Raman spectra excited at 633 nm gave the two first-order phonons of bismuth, $E_g$ and $A_{1g}$, in films about 9 to 33 nm thick, grown by molecular beam epitaxy ("The Crystalline Structure of Thin Bismuth Layers Grown on Silicon (111) Substrates", 2022, doi:10.3390/ma15144847). Laser power was held at 0.05 mW to avoid damage, and positions came from fitted bands; no errors are stated, and the spectral slit width was 2.5 cm⁻¹, so differences of a few tenths of a cm⁻¹ carry little weight. The (111) films are compressed in plane and stretched along the normal; the (110) films are compressed both ways and contain (111) inserts. The powder value is cited from earlier work, with a companion $A_{1g}$ at 94.5 cm⁻¹.

| quantity, as the paper describes it | measured | unit | conditions | method | source |
| --- | --- | --- | --- | --- | --- |
| Raman mode: Eg | 74.1 | cm⁻¹ | – | Raman spectroscopy, 633 nm; MBE film S10, 32.7 nm thick, in-plane compressive strain about 0.5% | this paper |
| Raman mode: A1g | 100.2 | cm⁻¹ | – | Raman spectroscopy, 633 nm; MBE film S10, 32.7 nm thick, in-plane compressive strain about 0.5% | this paper |
| Raman mode: Eg | 75.8 | cm⁻¹ | – | Raman spectroscopy, 633 nm; MBE film S02, 8.8 nm thick, in-plane compressive strain about 0.7% | this paper |
| Raman mode: A1g | 101.0 | cm⁻¹ | – | Raman spectroscopy, 633 nm; MBE film S02, 8.8 nm thick, in-plane compressive strain about 0.7% | this paper |
| Raman mode: Eg | 72.7 | cm⁻¹ | – | Raman spectroscopy, 633 nm; MBE film S11, 27.8 nm thick, textured with beta-Bi inserts | this paper |
| Raman mode: A1g | 98.7 | cm⁻¹ | – | Raman spectroscopy, 633 nm; MBE film S11, 27.8 nm thick, textured with beta-Bi inserts | this paper |
| Raman mode: Eg | 75.3 | cm⁻¹ | – | Raman spectroscopy, 633 nm; MBE film S13, 9.4 nm thick, compressively strained | this paper |
| Raman mode: A1g | 98.7 | cm⁻¹ | – | Raman spectroscopy, 633 nm; MBE film S13, 9.4 nm thick, compressively strained | this paper |
| Raman mode: Eg | 69.0 | cm⁻¹ | – | Raman spectroscopy; rhombohedral powder, earlier literature | earlier work, as cited there |

## Plan and runs

Both are zone-centre modes of a two-atom cell, so VASP 6.6.1 can obtain them from the forces on slightly displaced atoms. LDA is the simple rung and tends to overbind. PBE+D3(BJ) adds gradient corrections and dispersion, meant for the weak bonds between bilayers, at little expected extra cost. No phonons with plain PBE or with rev-vdW-DF2 are available, so the effect of dispersion cannot be isolated. The model is unstrained bulk bismuth with static nuclei and no spin-orbit coupling.

The LDA run relaxes the cell, then displaces the atoms (`IBRION = 6`). In the output, line 1 is $A_{1g}$, the equal pair in lines 2 and 3 is $E_g$, and the rest are translations.

The input:

```
=== INCAR.step1 ===
SYSTEM = Bi
  PREC = Accurate
  ENCUT = 600
  EDIFF = 1E-8
  ISMEAR = 1
  SIGMA = 0.2
  LREAL = .FALSE.
  LASPH = .TRUE.
  NELM = 80
  ALGO = Normal
  ISIF = 3
  LWAVE = .FALSE.
  LCHARG = .FALSE.
  GGA = CA
  KPAR = 2
  IBRION = 2
  NSW = 40
  EDIFFG = -0.002
=== INCAR.step2 ===
SYSTEM = Bi
  PREC = Accurate
  ENCUT = 600
  EDIFF = 1E-8
  ISMEAR = 1
  SIGMA = 0.2
  LREAL = .FALSE.
  LASPH = .TRUE.
  NELM = 80
  ALGO = Normal
  ISIF = 2
  LWAVE = .FALSE.
  LCHARG = .FALSE.
  GGA = CA
  KPAR = 2
  IBRION = 6
  NFREE = 2
  POTIM = 0.015
  NSW = 1
=== KPOINTS ===
Automatic mesh
0
G
  18 18 18
  0 0 0
=== POSCAR at the start ===
Bi
1.0
    2.2505807748      1.2993734161      3.8267760067
   -2.2505807748      1.2993734161      3.8267760067
   -0.0000000000     -2.5987468324      3.8267760067
  Bi
     2
Direct
     0.2372299200400055    0.2372299200400055    0.2372299200400055
     0.7627700799599945    0.7627700799599945    0.7627700799599945
=== PAW datasets ===
Bi_d (LDA set)
[the cell comes from an earlier relaxation]
```

Launched with:

```
cp INCAR.step1 INCAR
mpirun -np 2 vasp_std > vasp.out
cp CONTCAR POSCAR
cp INCAR.step2 INCAR
mpirun -np 2 vasp_std > vasp.out
```

Output ([...] marks what is left out):

```
--- OSZICAR ---
[last line of the first step]
   9 F= -.91205006E+01 E0= -.91214129E+01  d E =-.621908E-06
--- OUTCAR ---
 Subroutine INISYM returns: Found 12 space group operations
 Found    580 irreducible k-points:
   k-points           NKPTS =    580   k-points in BZ     NKDIM =    580   number of bands    NBANDS=     19
[...]
   1 f  =    2.900145 THz    18.222151 2PiTHz   96.738438 cm-1    11.994032 meV
   2 f  =    1.853931 THz    11.648591 2PiTHz   61.840479 cm-1     7.667239 meV
   3 f  =    1.853931 THz    11.648591 2PiTHz   61.840479 cm-1     7.667239 meV
   4 f  =    0.000000 THz     0.000000 2PiTHz    0.000001 cm-1     0.000000 meV
   5 f  =    0.000000 THz     0.000000 2PiTHz    0.000001 cm-1     0.000000 meV
   6 f  =    0.000000 THz     0.000000 2PiTHz    0.000000 cm-1     0.000000 meV
```

Time: 61 min of wall time (2 h of CPU time) on 2 MPI ranks of AMD EPYC 9R45 (Zen 5), shared host; peak memory 5.2 GiB.

The second run changes the functional, dataset and starting cell, but keeps the mesh and smearing.

The input, as changes against the previous one (- removed, + added):

```diff
-INCAR.step1: ALGO = Normal
+INCAR.step1: ALGO = Fast
-INCAR.step1: GGA = CA
+INCAR.step1: GGA = PE
+INCAR.step1: IVDW = 12
-INCAR.step2: ALGO = Normal
+INCAR.step2: ALGO = Fast
-INCAR.step2: GGA = CA
+INCAR.step2: GGA = PE
+INCAR.step2: IVDW = 12
-POSCAR: 2.25058 1.29937 3.82678
-POSCAR: -2.25058 1.29937 3.82678
-POSCAR: -0.00000 -2.59875 3.82678
+POSCAR: 2.26786 1.30935 3.87895
+POSCAR: -2.26786 1.30935 3.87895
+POSCAR: 0.00000 -2.61870 3.87895
-POSCAR: 0.23723 0.23723 0.23723
-POSCAR: 0.76277 0.76277 0.76277
-PAW: Bi_d (LDA set)
+POSCAR: 0.23707 0.23707 0.23707
+POSCAR: 0.76293 0.76293 0.76293
+PAW: Bi_d (PBE set)
```

Command:

```
cp INCAR.step1 INCAR
mpirun -np 2 vasp_std > vasp.out
cp CONTCAR POSCAR
cp INCAR.step2 INCAR
mpirun -np 2 vasp_std > vasp.out
```

Output ([...] marks what is left out):

```
--- OSZICAR ---
[last line of the first step]
   5 F= -.86644383E+01 E0= -.86653534E+01  d E =-.316285E-04
--- OUTCAR ---
 Subroutine INISYM returns: Found 12 space group operations
 Found    580 irreducible k-points:
[...]
   1 f  =    2.939426 THz    18.468957 2PiTHz   98.048689 cm-1    12.156483 meV
   2 f  =    1.958095 THz    12.303075 2PiTHz   65.315026 cm-1     8.098027 meV
   3 f  =    1.958095 THz    12.303075 2PiTHz   65.315026 cm-1     8.098027 meV
   4 f  =    0.000000 THz     0.000000 2PiTHz    0.000001 cm-1     0.000000 meV
   5 f  =    0.000000 THz     0.000000 2PiTHz    0.000001 cm-1     0.000000 meV
   6 f/i=    0.000000 THz     0.000000 2PiTHz    0.000001 cm-1     0.000000 meV
```

Time: 87 min of wall time (2.9 h of CPU time) on 2 MPI ranks of Intel Xeon 6975P-C (Granite Rapids), shared host; peak memory 5.5 GiB.

Each run took a few hours of CPU time; the processors differ, so neither level can be called cheaper. The results stand against experiment as follows.

| quantity | unit | measured | LDA: value, miss | PBE+D3(BJ): value, miss |
| --- | --- | --- | --- | --- |
| Eg mode, (111) film, 33 nm | cm⁻¹ | 74.1 | 61.8, −12.3 (−16.5 %) | 65.3, −8.8 (−11.9 %) |
| A1g mode, (111) film, 33 nm | cm⁻¹ | 100.2 | 96.7, −3.5 (−3.5 %) | 98.0, −2.2 (−2.1 %) |
| Eg mode, (111) film, 9 nm | cm⁻¹ | 75.8 | 61.8, −14.0 (−18.4 %) | 65.3, −10.5 (−13.8 %) |
| A1g mode, (111) film, 9 nm | cm⁻¹ | 101.0 | 96.7, −4.3 (−4.2 %) | 98.0, −3.0 (−2.9 %) |
| Eg mode, (110) film, 28 nm | cm⁻¹ | 72.7 | 61.8, −10.9 (−14.9 %) | 65.3, −7.4 (−10.2 %) |
| A1g mode, (110) film, 28 nm | cm⁻¹ | 98.7 | 96.7, −2.0 (−2.0 %) | 98.0, −0.7 (−0.7 %) |
| Eg mode, (110) film, 9 nm | cm⁻¹ | 75.3 | 61.8, −13.5 (−17.9 %) | 65.3, −10.0 (−13.3 %) |
| A1g mode, (110) film, 9 nm | cm⁻¹ | 98.7 | 96.7, −2.0 (−2.0 %) | 98.0, −0.7 (−0.7 %) |
| Eg mode, powder | cm⁻¹ | 69.0 | 61.8, −7.2 (−10.4 %) | 65.3, −3.7 (−5.3 %) |
| CPU time of the runs behind the values | min |  | 120 (EPYC 9R45) | 170 (Xeon 6975P) |

## Where the misses come from

The computed $E_g$ lies 7.4 to 14.0 cm⁻¹ below the films. Part of this belongs to the films, which sit 3.7 to 6.8 cm⁻¹ above the powder, a shift that a bulk model cannot contain. The remainder, 3.7 cm⁻¹ with PBE+D3(BJ) and 7.2 cm⁻¹ with LDA, is an error for bulk bismuth. If the spectra were taken at room temperature, anharmonicity would lower the computed modes further, in so soft a crystal probably by several per cent, and widen it.

$A_{1g}$ looks much better, but the bulk is the fairer yardstick. Both levels lie 2 to 4 cm⁻¹ above the cited powder value, yet within about 1 cm⁻¹ of the usual bulk value, recalled as roughly 97 cm⁻¹ (with $E_g$ near 71, which would make the bulk miss in $E_g$ larger by about 2 cm⁻¹). What the close match of PBE+D3(BJ) to the (110) films means depends on which bulk value holds: against the powder it is fortuitous, while against the recalled value these films are shifted by less than 2 cm⁻¹ in $A_{1g}$.

The ratio $A_{1g}/E_g$ is roughly 1.3 to 1.4 in the measurements, but roughly 1.6 with LDA and 1.5 with PBE+D3(BJ). No common scale factor can repair both modes.

Missing spin-orbit coupling has the wrong sign to explain the low $E_g$: from memory, theory expects it to soften bismuth's optical modes, by up to roughly a tenth. Including it would deepen that miss and lower $A_{1g}$ as well.

Geometry has the right sign. Each atom has three short and three long bonds, differing by 0.46 Å in the database cell from which the first relaxations began, measured near 78 K as recalled. After the earlier relaxations, on a 10×10×10 mesh with 0.1 eV smearing, they differ by only 0.35 Å (LDA) and 0.36 Å (PBE+D3(BJ)), and slightly less again in the cells re-relaxed for the phonons. These cells are 4.3 and 1.5 % smaller by volume than that database cell, which is itself about 1 % smaller than the paper's reference cell (a = 4.7459 Å, α = 57.237°). A weaker distortion should soften both modes; the good $A_{1g}$ may then reflect a cancellation with the missing spin-orbit coupling. The smearing of 0.2 eV, well above bismuth's recalled band overlap of a few hundredths of an eV, could add to the softening. Phonons at the measured cell, then with less smearing and with spin-orbit coupling, one change at a time, would test this.

The paper attributes the films' upward shift to phonon confinement, and also suggests that the films depart somewhat from the rhombohedral structure. It tentatively links a stronger effect in the thinnest (110) layers to compression; its own values are mixed on that link. Thinning to 9 nm does raise $E_g$ more in the (110) films, by 2.6 against 1.7 cm⁻¹, but it leaves their $A_{1g}$ unchanged. At 9 nm the (110) film, though compressed in all directions, still lies below the (111) film in both modes, for $E_g$ only slightly. Compression also evens out bismuth's bonds, which may lower these frequencies.

## Verdict

Both levels put $E_g$ too low, by 5.3 % with PBE+D3(BJ) and 10.4 % with LDA for the powder, and by more for every film. $A_{1g}$ comes within 4.3 cm⁻¹ of all the films, but since the runs describe unstrained bulk, that agreement does not show that the films' shifts are reproduced.

Results with r2SCAN are not shown here.
